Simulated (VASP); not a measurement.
# Cs2Se3 (Cmc2_1) in VASP: single point with PBE+D3(BJ)

Aim: the single point of Cs2Se3 with PBE+D3(BJ).

All numbers are computed with VASP 6.6.1; they aren't measurements. Logs are shortened: lines on timing, memory, paths and dates and some standing lists are left out, and cuts for length are marked.

## 1. The structure

It takes space group Cmc2_1 (No. 36, orthorhombic). Conventional cell: a = 7.857 Å, b = 11.564 Å, c = 8.127 Å, α = 90.00°, β = 90.00°, γ = 90.00°. Around Cs (site symmetry m) lie 7 Se at 3.57 to 3.71 Å. Cs (site symmetry m) has 8 Se at 3.55 to 3.98 Å as nearest neighbours. Se (site symmetry 1) has 1 Se at 2.41 Å as nearest neighbours. Se (site symmetry m) has 2 Se at 2.41 Å as nearest neighbours.

The cell comes from a database or a generator and needn't be the stable form of this composition.

## 2. Single point, PBE+D3(BJ)

Input file INCAR:

```
PREC = Accurate
ENCUT = 520
EDIFF = 1E-6
ISMEAR = 0
SIGMA = 0.02
LREAL = False
LASPH = True
NELM = 100
ALGO = Fast
ISIF = 2
LWAVE = False
LCHARG = True
GGA = PE
IVDW = 12
LELF = True
LVHAR = True
NBANDS = 47
```

Input file KPOINTS:

```
regular mesh
0
Gamma
  4 4 4
```

Input file POSCAR:

```
Cs2Se3
1.0
    3.9285561081     -5.7820788493      0.0000000000
    3.9285561081      5.7820788493      0.0000000000
    0.0000000000      0.0000000000      8.1274103881
Cs Se
4 6
Direct
    0.5770249969      0.4229750031      0.1779860556
    0.4229750031      0.5770249969      0.6779860556
    0.0921984337      0.9078015663      0.4587450453
    0.9078015663      0.0921984337      0.9587450453
    0.0730591386      0.4109285060      0.3306622469
    0.9269408614      0.5890714940      0.8306622469
    0.5890714940      0.9269408614      0.3306622469
    0.4109285060      0.0730591386      0.8306622469
    0.2135307418      0.7864692582      1.0009444203
    0.7864692582      0.2135307418      0.5009444203
```

Potentials or basis: VASP PAW PBE potentials, release 64 (Cs_sv, Se).

Run with:

```
cat potpaw_PBE.64/Cs_sv/POTCAR potpaw_PBE.64/Se/POTCAR > POTCAR
mpirun -np 1 vasp_std > vasp.out
```

OUTCAR:

```text
PREC = Accurate
   ENCUT = 520
   EDIFF = 1E-6
   ISMEAR = 0
   LREAL = False
   LASPH = True
   NELM = 100
   ISIF = 2
   GGA = PE
   IVDW = 12
 IVDW          = 12

 ion  position               nearest neighbor table
   1  0.577  0.423  0.178-
   2  0.423  0.577  0.678-
   3  0.092  0.908  0.459-
   4  0.908  0.092  0.959-
   5  0.073  0.411  0.331-  10 2.41
   6  0.927  0.589  0.831-   9 2.41
   7  0.589  0.927  0.331-  10 2.41
   8  0.411  0.073  0.831-   9 2.41
   9  0.214  0.786  0.001-   6 2.41   8 2.41
  10  0.786  0.214  0.501-   5 2.41   7 2.41

  LATTYP: Found a base centered orthorhombic cell.
 ALAT       =     7.8571122162
 B/A-ratio  =     1.4718076286
 C/A-ratio  =     1.0344017197

  Lattice vectors:

 A1 = (   3.9285561081,  -5.7820788493,   0.0000000000)
 A2 = (   3.9285561081,   5.7820788493,   0.0000000000)
 A3 = (   0.0000000000,   0.0000000000,   8.1274103881)

Analysis of symmetry for initial positions (statically):
=====================================================================
 Subroutine PRICEL returns:
 Original cell was already a primitive cell.

 Routine SETGRP: Setting up the symmetry group for a
 base centered orthorhombic supercell.

 Subroutine GETGRP returns: Found  4 space group operations
 (whereof  2 operations were pure point group operations)
 out of a pool of  8 trial point group operations.

The static configuration has the point symmetry C_1h.
 The point group associated with its full space group is C_2v.

Analysis of symmetry for dynamics (positions and initial velocities):
=====================================================================
 Subroutine PRICEL returns:
 Original cell was already a primitive cell.

 Routine SETGRP: Setting up the symmetry group for a
 base centered orthorhombic supercell.

 Subroutine GETGRP returns: Found  4 space group operations
 (whereof  2 operations were pure point group operations)
 out of a pool of  8 trial point group operations.

[... 106 lines left out ...]
   ICHARG =      2    charge: 1-file 2-atom 10-const
   ISPIN  =      1    spin polarized calculation?
   LNONCOLLINEAR =      F non collinear calculations
   LSORBIT =      F    spin-orbit coupling
   LASPH  =      T    aspherical Exc in radial PAW
   ENCUT  =  520.0 eV  38.22 Ry    6.18 a.u.  13.00 13.00 15.11*2*pi/ulx,y,z
   NELM   =    100;   NELMIN=  2; NELMDL= -5     # of ELM steps
   EDIFF  = 0.1E-05   stopping-criterion for ELM
   LREAL  =      F    real-space projection
[... 7 lines left out ...]
   TEBEG  =    0.0;   TEEND  =   0.0 temperature during run
   PSTRESS=    0.0 pullay stress
   NELECT =      72.0000    total number of electrons
   NUPDOWN=      -1.0000    fix difference up-down
   EMIN   =  10.00;   EMAX   =-10.00  energy-range for DOS
   EFERMI =   0.00;   METHOD = LEGACY
   ISMEAR =     0;   SIGMA  =   0.02  broadening in eV -4-tet -1-fermi 0-gaus
   EFERMI_NEDOS =   21; number of points for ismear=-14 and -15
   IALGO  =     68    algorithm
   IMIX   =      4    mixing-type and parameters
     AMIX     =   0.40;   BMIX     =  1.00
     AMIX_MAG =   1.60;   BMIX_MAG =  1.00
  volume/ion in A,a.u.               =      36.92       249.17
  Fermi-wavevector in a.u.,A,eV,Ry     =   0.949335  1.793982 12.262061  0.901236
  Thomas-Fermi vector in A             =   2.077608
   LORBIT       =      0    0 simple, 1 ext, 2 COOP (PROOUT), +10 PAW based schemes
   GGA     = PE    functional components
   LHFCALC =     F    Hartree Fock is set to
   AEXX    =    0.0000 exact exchange contribution
   IVDW    =    12    specifies the selected vdW correction
   LEPSILON=     F    determine dielectric tensor
   LRPA    =     F    only Hartree local field effects (RPA)
 non-spin polarized calculation
 RMM-DIIS sequential band-by-band and
 Gauss-broadening in eV      SIGMA  =   0.02
  energy-cutoff  :      520.00
  volume of cell :      369.23
 maximum number of plane-waves:      9980
 NGX is ok and might be reduce to    54
   NGX = 25   NGY = 25   NGZ = 31

 number of electron      72.0000001 magnetization

 Free energy of the ion-electron system (eV)
  ---------------------------------------------------
  ext. energy  EPLUGINS =         0.00000000
  ---------------------------------------------------
  free energy    TOTEN  =       -32.69420799 eV

  energy without entropy =      -32.69420799  energy(sigma->0) =      -32.69420799

 E-fermi :   1.6869     XC(G=0):  -8.1629

 val. band max:        1.5631971214   @ k =   0.2500   0.2500   0.0000
 cond. band min:       2.2956628912   @ k =   0.5000   0.5000   0.0000
 fundamental gap:      0.7324657698
 Fermi energy:         1.6868980024

 k-point     1 :       0.0000    0.0000    0.0000
  band No.  band energies     occupation
      1     -19.7822      2.00000
      2     -19.7444      2.00000
      3     -19.4661      2.00000
      4     -19.4452      2.00000
      5     -12.5976      2.00000
      6     -12.4848      2.00000
[... 1039 lines left out ...]
     46       6.3992      0.00000
     47       6.8792      0.00000

------------------------ aborting loop because EDIFF is reached ----------------------------------------

 Edisp (eV)   -2.52412

 E8    (eV) :    -1.2527

  FORCE on cell =-STRESS in cart. coord.  units (eV):
  Direction    XX          YY          ZZ          XY          YZ          ZX
  --------------------------------------------------------------------------------------
  -------------------------------------------------------------------------------------
  Total       0.22753     0.30461     0.15230     0.00000     0.00000     0.00000
  in kB       0.98732     1.32179     0.66087     0.00000     0.00000     0.00000
  external pressure =        0.99 kB  Pullay stress =        0.00 kB

 VOLUME and BASIS-vectors are now :
 -----------------------------------------------------------------------------
  energy-cutoff  :      520.00
  volume of cell :      369.23
      direct lattice vectors                 reciprocal lattice vectors
     3.928556108 -5.782078849  0.000000000     0.127273224 -0.086474089  0.000000000
     3.928556108  5.782078849  0.000000000     0.127273224  0.086474089  0.000000000
     0.000000000  0.000000000  8.127410388     0.000000000  0.000000000  0.123040422

 POSITION                                       TOTAL-FORCE (eV/Angst)
 -----------------------------------------------------------------------------------
      3.92856     -0.89073      1.44657         0.000000      0.001643     -0.002523
      3.92856      0.89073      5.51027         0.000000     -0.001643     -0.002523
      3.92856      4.71588      3.72841         0.000000     -0.014853     -0.003410
      3.92856     -4.71588      7.79211         0.000000      0.014853     -0.003410
      1.90137      1.95359      2.68743         0.015075     -0.001755     -0.016055
      5.95574     -1.95359      6.75113        -0.015075      0.001755     -0.016055
      5.95574      1.95359      2.68743        -0.015075     -0.001755     -0.016055
      1.90137     -1.95359      6.75113         0.015075      0.001755     -0.016055
      3.92856      3.31278      0.00768         0.000000     -0.011206      0.038042
      3.92856     -3.31278      4.07138         0.000000      0.011206      0.038042
 -----------------------------------------------------------------------------------
    total drift:                                0.000000     -0.000000     -0.000125

  FREE ENERGIE OF THE ION-ELECTRON SYSTEM (eV)
  ---------------------------------------------------
  free  energy   TOTEN  =       -35.2183244110 eV

  energy  without entropy=      -35.2183244110  energy(sigma->0) =      -35.21832441
```

OSZICAR:

```text
N       E                     dE             d eps       ncg     rms          rms(c)
DAV:   1     0.476654551710E+03    0.47665E+03   -0.28807E+04  1974   0.127E+03
DAV:   2     0.150130120530E+02   -0.46164E+03   -0.45027E+03  2589   0.214E+02
DAV:   3    -0.332459440359E+02   -0.48259E+02   -0.48071E+02  2460   0.765E+01
DAV:   4    -0.339869903094E+02   -0.74105E+00   -0.73963E+00  2428   0.110E+01
DAV:   5    -0.339945423007E+02   -0.75520E-02   -0.75502E-02  2375   0.111E+00    0.812E+00
RMM:   6    -0.328499711422E+02    0.11446E+01   -0.16821E+00  2085   0.288E+00    0.470E+00
RMM:   7    -0.326780825986E+02    0.17189E+00   -0.14651E+00  2264   0.271E+00    0.166E+00
RMM:   8    -0.326874106423E+02   -0.93280E-02   -0.13773E-01  2325   0.108E+00    0.426E-01
RMM:   9    -0.326925512768E+02   -0.51406E-02   -0.25967E-02  2376   0.497E-01    0.189E-01
RMM:  10    -0.326938308915E+02   -0.12796E-02   -0.62576E-03  2330   0.256E-01    0.567E-02
RMM:  11    -0.326941860110E+02   -0.35512E-03   -0.13574E-03  2382   0.124E-01    0.528E-02
RMM:  12    -0.326942063921E+02   -0.20381E-04   -0.54923E-04  2397   0.617E-02    0.145E-02
RMM:  13    -0.326942063729E+02    0.19159E-07   -0.76493E-05  2417   0.240E-02    0.447E-03
RMM:  14    -0.326942077606E+02   -0.13877E-05   -0.21613E-05  2189   0.116E-02    0.279E-03
RMM:  15    -0.326942079851E+02   -0.22451E-06   -0.23694E-06  1768   0.435E-03
   1 F= -.35218324E+02 E0= -.35218324E+02  d E =-.860997E-20
```

Wall time 7 min (1 thread of Intel Xeon Platinum 8488C (Sapphire Rapids), shared host); peak memory 0.59 GiB.

Results:

- Free energy: -35.2183 eV
- Pressure: 0.1 GPa
- Largest force: 0.040 eV/Å
- Band gap on the k mesh: 0.73 eV, indirect (least direct gap 0.84 eV)
- Dispersion energy per atom: -0.252 eV

Forces in eV/Å, atoms in the order of the input:
```
Cs   0.000  0.002 -0.003
Cs   0.000 -0.002 -0.003
Cs   0.000 -0.015 -0.003
Cs   0.000  0.015 -0.003
Se   0.015 -0.002 -0.016
Se  -0.015  0.002 -0.016
Se  -0.015 -0.002 -0.016
Se   0.015  0.002 -0.016
Se   0.000 -0.011  0.038
Se   0.000  0.011  0.038
```

Caveat: spin-orbit coupling is left out, which moves the levels of the heavy elements.
